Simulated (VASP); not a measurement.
# CdSe (P6_3mc) in VASP: single point with HSE06

Aim: the single point of CdSe with HSE06.

Everything below comes from runs of VASP 6.6.1. Logs are shortened: lines on timing, memory, paths and dates and some standing lists are left out, and cuts for length are marked.

## (1) The cell of the first run

It takes space group P6_3mc (No. 186, hexagonal). Conventional cell: a = 4.300 Å, b = 4.300 Å, c = 7.020 Å, α = 90.00°, β = 90.00°, γ = 120.00°. Within 3.4 Å of Cd (site symmetry 3m) lie 4 Se at 2.61 to 2.70 Å. Se (site symmetry 3m) has 4 Cd at 2.61 to 2.70 Å within 3.4 Å.

## (2) Single point, HSE06

File POSCAR:

```
CdSe
1.0
    4.3000000000      0.0000000000      0.0000000000
   -2.1500000000      3.7239092363      0.0000000000
    0.0000000000      0.0000000000      7.0200000000
Cd Se
2 2
Direct
    0.6666666667      0.3333333333      0.5000000000
    0.3333333333      0.6666666667      0.0000000000
    0.6666666667      0.3333333333      0.8850000000
    0.3333333333      0.6666666667      0.3850000000
```

File INCAR.step1:

```
SYSTEM = CdSe
PREC = Accurate
ENCUT = 520
EDIFF = 1E-5
ISMEAR = 0
SIGMA = 0.01
LREAL = .FALSE.
LASPH = .TRUE.
NELM = 80
ALGO = Normal
ISIF = 2
LWAVE = .TRUE.
LCHARG = .FALSE.
NBANDS = 26
GGA = PE
LUSENCCL = .FALSE.
```

File INCAR.step2:

```
SYSTEM = CdSe
PREC = Accurate
ENCUT = 520
EDIFF = 1E-6
ISMEAR = 0
SIGMA = 0.01
LREAL = .FALSE.
LASPH = .TRUE.
NELM = 80
ALGO = Normal
ISIF = 2
LWAVE = .FALSE.
LCHARG = .FALSE.
GGA = PE
LHFCALC = .TRUE.
HFSCREEN = 0.2079
PRECFOCK = Normal
NBANDS = 26
ISTART = 1
LUSENCCL = .FALSE.
```

File KPOINTS:

```
regular mesh
0
G
  4 4 2
  0 0 0
```

Potentials or basis: VASP PAW PBE potentials, release 64 (Cd, Se).

Command:

```bash
> cat potpaw_PBE.64/Cd/POTCAR potpaw_PBE.64/Se/POTCAR > POTCAR
> cp INCAR.step1 INCAR
> mpirun -np 1 vasp_std > vasp.out
> cp INCAR.step2 INCAR
> mpirun -np 1 vasp_std > vasp.out
```

OUTCAR:

```text
SYSTEM = CdSe
   PREC = Accurate
   ENCUT = 520
   EDIFF = 1E-6
   ISMEAR = 0
   LREAL = .FALSE.
   LASPH = .TRUE.
   NELM = 80
   ISIF = 2
   GGA = PE
   LHFCALC = .TRUE.
   HFSCREEN = 0.2079
   PRECFOCK = Normal
   ISTART = 1

 ion  position               nearest neighbor table
   1  0.667  0.333  0.500-   4 2.61   4 2.61   4 2.61   3 2.70
   2  0.333  0.667  0.000-   3 2.61   3 2.61   3 2.61   4 2.70
   3  0.667  0.333  0.885-   2 2.61   2 2.61   2 2.61   1 2.70
   4  0.333  0.667  0.385-   1 2.61   1 2.61   1 2.61   2 2.70

  LATTYP: Found a hexagonal cell.
 ALAT       =     4.3000000000
 C/A-ratio  =     1.6325581395

  Lattice vectors:

 A1 = (   4.3000000000,   0.0000000000,   0.0000000000)
 A2 = (  -2.1500000000,   3.7239092363,   0.0000000000)
 A3 = (   0.0000000000,   0.0000000000,   7.0200000000)

Analysis of symmetry for initial positions (statically):
=====================================================================
 Subroutine PRICEL returns:
 Original cell was already a primitive cell.

 Routine SETGRP: Setting up the symmetry group for a
 hexagonal supercell.

 Subroutine GETGRP returns: Found 12 space group operations
 (whereof  6 operations were pure point group operations)
 out of a pool of 24 trial point group operations.

The static configuration has the point symmetry C_3v.
 The point group associated with its full space group is C_6v.

Analysis of symmetry for dynamics (positions and initial velocities):
=====================================================================
 Subroutine PRICEL returns:
 Original cell was already a primitive cell.

 Routine SETGRP: Setting up the symmetry group for a
 hexagonal supercell.

 Subroutine GETGRP returns: Found 12 space group operations
 (whereof  6 operations were pure point group operations)
 out of a pool of 24 trial point group operations.

The dynamic configuration has the point symmetry C_3v.
 The point group associated with its full space group is C_6v.

 Subroutine INISYM returns: Found 12 space group operations
 (whereof  6 operations are pure point group operations),
 and found     1 'primitive' translations

----------------------------------------------------------------------------------------

                                     Primitive cell

  volume of cell :     112.4099

  direct lattice vectors                    reciprocal lattice vectors
     4.300000000  0.000000000  0.000000000     0.232558140  0.134267504 -0.000000000
    -2.150000000  3.723909236  0.000000000     0.000000000  0.268535009  0.000000000
     0.000000000  0.000000000  7.020000000     0.000000000 -0.000000000  0.142450142

  length of vectors
     4.300000000  4.300000000  7.020000000     0.268535009  0.268535009  0.142450142

  position of ions in fractional coordinates (direct lattice)
     0.666666667  0.333333333  0.500000000
     0.333333333  0.666666667  0.000000000
     0.666666667  0.333333333  0.885000000
     0.333333333  0.666666667  0.385000000

  ion indices of the primitive-cell ions
   primitive index   ion index
                 1           1
                 2           2
                 3           3
                 4           4

----------------------------------------------------------------------------------------

 KPOINTS: regular mesh

Automatic generation of k-mesh.
 Grid dimensions read from file:
 generate k-points for:    4    4    2

 Generating k-lattice:

  Cartesian coordinates                     Fractional coordinates (reciprocal lattice)
     0.058139535  0.033566876 -0.000000000     0.250000000  0.000000000  0.000000000
     0.000000000  0.067133752  0.000000000     0.000000000  0.250000000  0.000000000
     0.000000000 -0.000000000  0.071225071     0.000000000  0.000000000  0.500000000

  Length of vectors
     0.067133752  0.067133752  0.071225071

  Shift w.r.t. Gamma in fractional coordinates (k-lattice)
     0.000000000  0.000000000  0.000000000

 Subroutine IBZKPT returns following result:
 ===========================================

 Found      8 irreducible k-points:

 Following reciprocal coordinates:
            Coordinates               Weight
  0.000000  0.000000  0.000000      1.000000
  0.250000  0.000000  0.000000      6.000000
  0.500000  0.000000  0.000000      3.000000
  0.250000  0.250000  0.000000      6.000000
  0.000000  0.000000  0.500000      1.000000
  0.250000  0.000000  0.500000      6.000000
  0.500000  0.000000  0.500000      3.000000
  0.250000  0.250000  0.500000      6.000000
   k-points           NKPTS =      8   k-points in BZ     NKDIM =     32   number of bands    NBANDS=     26
   number of dos      NEDOS =    301   number of ions     NIONS =      4
   total plane-waves  NPLWV =  55296
   dimension x,y,z NGX =    32 NGY =   32 NGZ =   54
   dimension x,y,z NGXF=    64 NGYF=   64 NGZF=  108
   ions per type =               2   2
   NGX,Y,Z   is equivalent  to a cutoff of  12.37, 12.37, 12.79 a.u.
   NGXF,Y,Z  is equivalent  to a cutoff of  24.74, 24.74, 25.58 a.u.
 SYSTEM =  CdSe
   PREC   = accura    normal or accurate (medium, high low for compatibility)
   ISTART =      1    job   : 0-new  1-cont  2-samecut
   ICHARG =      0    charge: 1-file 2-atom 10-const
   ISPIN  =      1    spin polarized calculation?
   LNONCOLLINEAR =      F non collinear calculations
   LSORBIT =      F    spin-orbit coupling
   LASPH  =      T    aspherical Exc in radial PAW
   ENCUT  =  520.0 eV  38.22 Ry    6.18 a.u.   8.00  8.00 13.05*2*pi/ulx,y,z
   NELM   =     80;   NELMIN=  2; NELMDL=  0     # of ELM steps
   EDIFF  = 0.1E-05   stopping-criterion for ELM
   LREAL  =      F    real-space projection
   EDIFFG = 0.1E-04   stopping-criterion for IOM
   NSW    =      0    number of steps for IOM
   IBRION =     -1    ionic relax: 0-MD 1-quasi-New 2-CG
   NFREE  =      0    steps in history (QN), initial steepest desc. (CG)
   ISIF   =      2    stress and relaxation
   ISYM   =      3    0-nonsym 1-usesym 2-fastsym
   POTIM  = 0.5000    time-step for ionic-motion
   TEBEG  =    0.0;   TEEND  =   0.0 temperature during run
   PSTRESS=    0.0 pullay stress
   NELECT =      36.0000    total number of electrons
   NUPDOWN=      -1.0000    fix difference up-down
   EMIN   =  10.00;   EMAX   =-10.00  energy-range for DOS
   EFERMI =   0.00;   METHOD = LEGACY
   ISMEAR =     0;   SIGMA  =   0.01  broadening in eV -4-tet -1-fermi 0-gaus
   EFERMI_NEDOS =   21; number of points for ismear=-14 and -15
   IALGO  =     38    algorithm
   IMIX   =      1    mixing-type and parameters
     AMIX     =   0.40;   BMIX     =  1.00
     AMIX_MAG =   1.60;   BMIX_MAG =  1.00
  volume/ion in A,a.u.               =      28.10       189.64
  Fermi-wavevector in a.u.,A,eV,Ry     =   1.120059  2.116604 17.068937  1.254531
  Thomas-Fermi vector in A             =   2.256702
   LORBIT       =      0    0 simple, 1 ext, 2 COOP (PROOUT), +10 PAW based schemes
   GGA     = PE    functional components
   LHFCALC =     T    Hartree Fock is set to
   PRECFOCK=normal    Normal, Fast or Accurate (Low or Medium for compatibility)
   ENCUT4O =  -1.0   cutoff for four orbital integrals eV
   NKREDX  =     1    reduce k-point grid by
   NKREDY  =     1    reduce k-point grid by
   NKREDZ  =     1    reduce k-point grid by
   AEXX    =    0.2500 exact exchange contribution
   HFSCREEN=    0.2079 screening length (either q_TF or 0.3 A-1)
   HFSCREENC=   0.2079 screening length for correlation (either q_TF or 0.3 A-1)
   ENCUTFOCK=  -1.0 apply spherical cutoff to Coloumb kernel
   IVDW    =     0    specifies the selected vdW correction
   LEPSILON=     F    determine dielectric tensor
   LRPA    =     F    only Hartree local field effects (RPA)
 non-spin polarized calculation
 Gauss-broadening in eV      SIGMA  =   0.01
  energy-cutoff  :      520.00
  volume of cell :      112.41
 maximum number of plane-waves:      3042
 NGX is ok and might be reduce to    32
  NGX = 24; NGY = 24; NGZ = 40

 number of electron      35.9999998 magnetization

 Free energy of the ion-electron system (eV)
  ---------------------------------------------------
  ext. energy  EPLUGINS =         0.00000000
  ---------------------------------------------------
  free energy    TOTEN  =       -13.61645006 eV

  energy without entropy =      -13.61645006  energy(sigma->0) =      -13.61645006

 E-fermi :   0.4453     XC(G=0):  -7.3841

 val. band max:        0.3413547895   @ k =   0.0000   0.0000   0.0000
 cond. band min:       2.0030121954   @ k =   0.0000   0.0000   0.0000
 fundamental gap:      1.6616574059
 Fermi energy:         0.4452634352

 k-point     1 :       0.0000    0.0000    0.0000
  band No.  band energies     occupation
      1     -13.3561      2.00000
      2     -12.9580      2.00000
      3      -8.7921      2.00000
      4      -8.7921      2.00000
      5      -8.7364      2.00000
      6      -8.7356      2.00000
[... 18 lines left out ...]
     25       8.4427      0.00000
     26       9.2054      0.00000

 k-point     2 :       0.2500    0.0000    0.0000
  band No.  band energies     occupation
      1     -13.1671      2.00000
      2     -12.8754      2.00000
      3      -8.7277      2.00000
      4      -8.7115      2.00000
      5      -8.6503      2.00000
      6      -8.6321      2.00000
[... 18 lines left out ...]
     25       8.8621      0.00000
     26       9.4493      0.00000

 k-point     3 :       0.5000    0.0000    0.0000
  band No.  band energies     occupation
      1     -12.9473      2.00000
      2     -12.8223      2.00000
      3      -8.6797      2.00000
      4      -8.6775      2.00000
      5      -8.5677      2.00000
      6      -8.5143      2.00000
[... 108 lines left out ...]
 k-point     7 :       0.5000    0.0000    0.5000
  band No.  band energies     occupation
      1     -12.8764      2.00000
      2     -12.8764      2.00000
      3      -8.6453      2.00000
      4      -8.6453      2.00000
      5      -8.6204      2.00000
      6      -8.6204      2.00000
[... 18 lines left out ...]
     25       9.5590      0.00000
     26       9.5590      0.00000

 k-point     8 :       0.2500    0.2500    0.5000
  band No.  band energies     occupation
      1     -12.8777      2.00000
      2     -12.8777      2.00000
      3      -8.6380      2.00000
      4      -8.6380      2.00000
      5      -8.6129      2.00000
      6      -8.6129      2.00000
[... 18 lines left out ...]
     25       9.1129      0.00000
     26       9.1129      0.00000

------------------------ aborting loop because EDIFF is reached ----------------------------------------

  FORCE on cell =-STRESS in cart. coord.  units (eV):
  Direction    XX          YY          ZZ          XY          YZ          ZX
  --------------------------------------------------------------------------------------
  -------------------------------------------------------------------------------------
  Total        2.0054764      2.0054764      0.3684253      0.0000000      0.0000000      0.0000000
  in kB       28.5840315     28.5840315      5.2511614      0.0000000      0.0000000      0.0000000
  external PRESSURE =      20.8064081 kB  Pullay stress =       0.0000000 kB

 VOLUME and BASIS-vectors are now :
 -----------------------------------------------------------------------------
  energy-cutoff  :      520.00
  volume of cell :      112.41
      direct lattice vectors                 reciprocal lattice vectors
     4.300000000  0.000000000  0.000000000     0.232558140  0.134267504 -0.000000000
    -2.150000000  3.723909236  0.000000000     0.000000000  0.268535009  0.000000000
     0.000000000  0.000000000  7.020000000     0.000000000 -0.000000000  0.142450142

 POSITION                                       TOTAL-FORCE (eV/Angst)
 -----------------------------------------------------------------------------------
      2.15000      1.24130      3.51000        -0.000000     -0.000000      0.298468
     -0.00000      2.48261      0.00000         0.000000     -0.000000      0.298468
      2.15000      1.24130      6.21270        -0.000000      0.000000     -0.298468
     -0.00000      2.48261      2.70270         0.000000      0.000000     -0.298468
 -----------------------------------------------------------------------------------
    total drift:                               -0.000000     -0.000000     -0.000052

  FREE ENERGIE OF THE ION-ELECTRON SYSTEM (eV)
  ---------------------------------------------------
  free  energy   TOTEN  =       -13.6164500591 eV

  energy  without entropy=      -13.6164500591  energy(sigma->0) =      -13.61645006
```

Run time: 8.4 min. Hardware: 1 × NVIDIA H100 80GB with 1 thread of AMD EPYC 7R13 (Zen 3), shared host; peak memory 1.2 GiB.

What came out:

| Quantity | Value |
| --- | --- |
| Free energy | -13.6165 eV |
| Pressure | 2.1 GPa |
| Largest force | 0.298 eV/Å |
| Band gap on the k mesh | 1.66 eV |

Forces in eV/Å, atoms in the order of the input:
```
Cd   0.000  0.000  0.298
Cd   0.000  0.000  0.298
Se   0.000  0.000 -0.298
Se   0.000  0.000 -0.298
```

Levels at points of the mesh, in eV from the valence-band top:
| k point | band 14 | band 15 | band 16 | band 17 | band 18 | band 19 | band 20 | band 21 | band 22 | band 23 |
| --- | --- | --- | --- | --- | --- | --- | --- | --- | --- | --- |
| (0.00, 0.00, 0.00) | -0.77 | -0.77 | 0.00 | 0.00 | 0.00 | 1.66 | 3.11 | 6.91 | 6.91 | 7.20 |
| (0.50, 0.00, 0.00) | -3.92 | -2.73 | -1.99 | -1.31 | -0.89 | 4.24 | 4.26 | 5.69 | 7.33 | 7.67 |
| (0.00, 0.00, 0.50) | -2.67 | -0.40 | -0.40 | -0.40 | -0.40 | 3.33 | 3.33 | 6.86 | 6.86 | 7.30 |
| (0.50, 0.00, 0.50) | -4.51 | -1.47 | -1.47 | -1.37 | -1.37 | 3.93 | 3.93 | 5.76 | 5.76 | 8.91 |

Caveat: the k points lie up to 0.45 Å⁻¹ apart; the PAW data sets were made with another functional, which shifts forces and pressure a little.
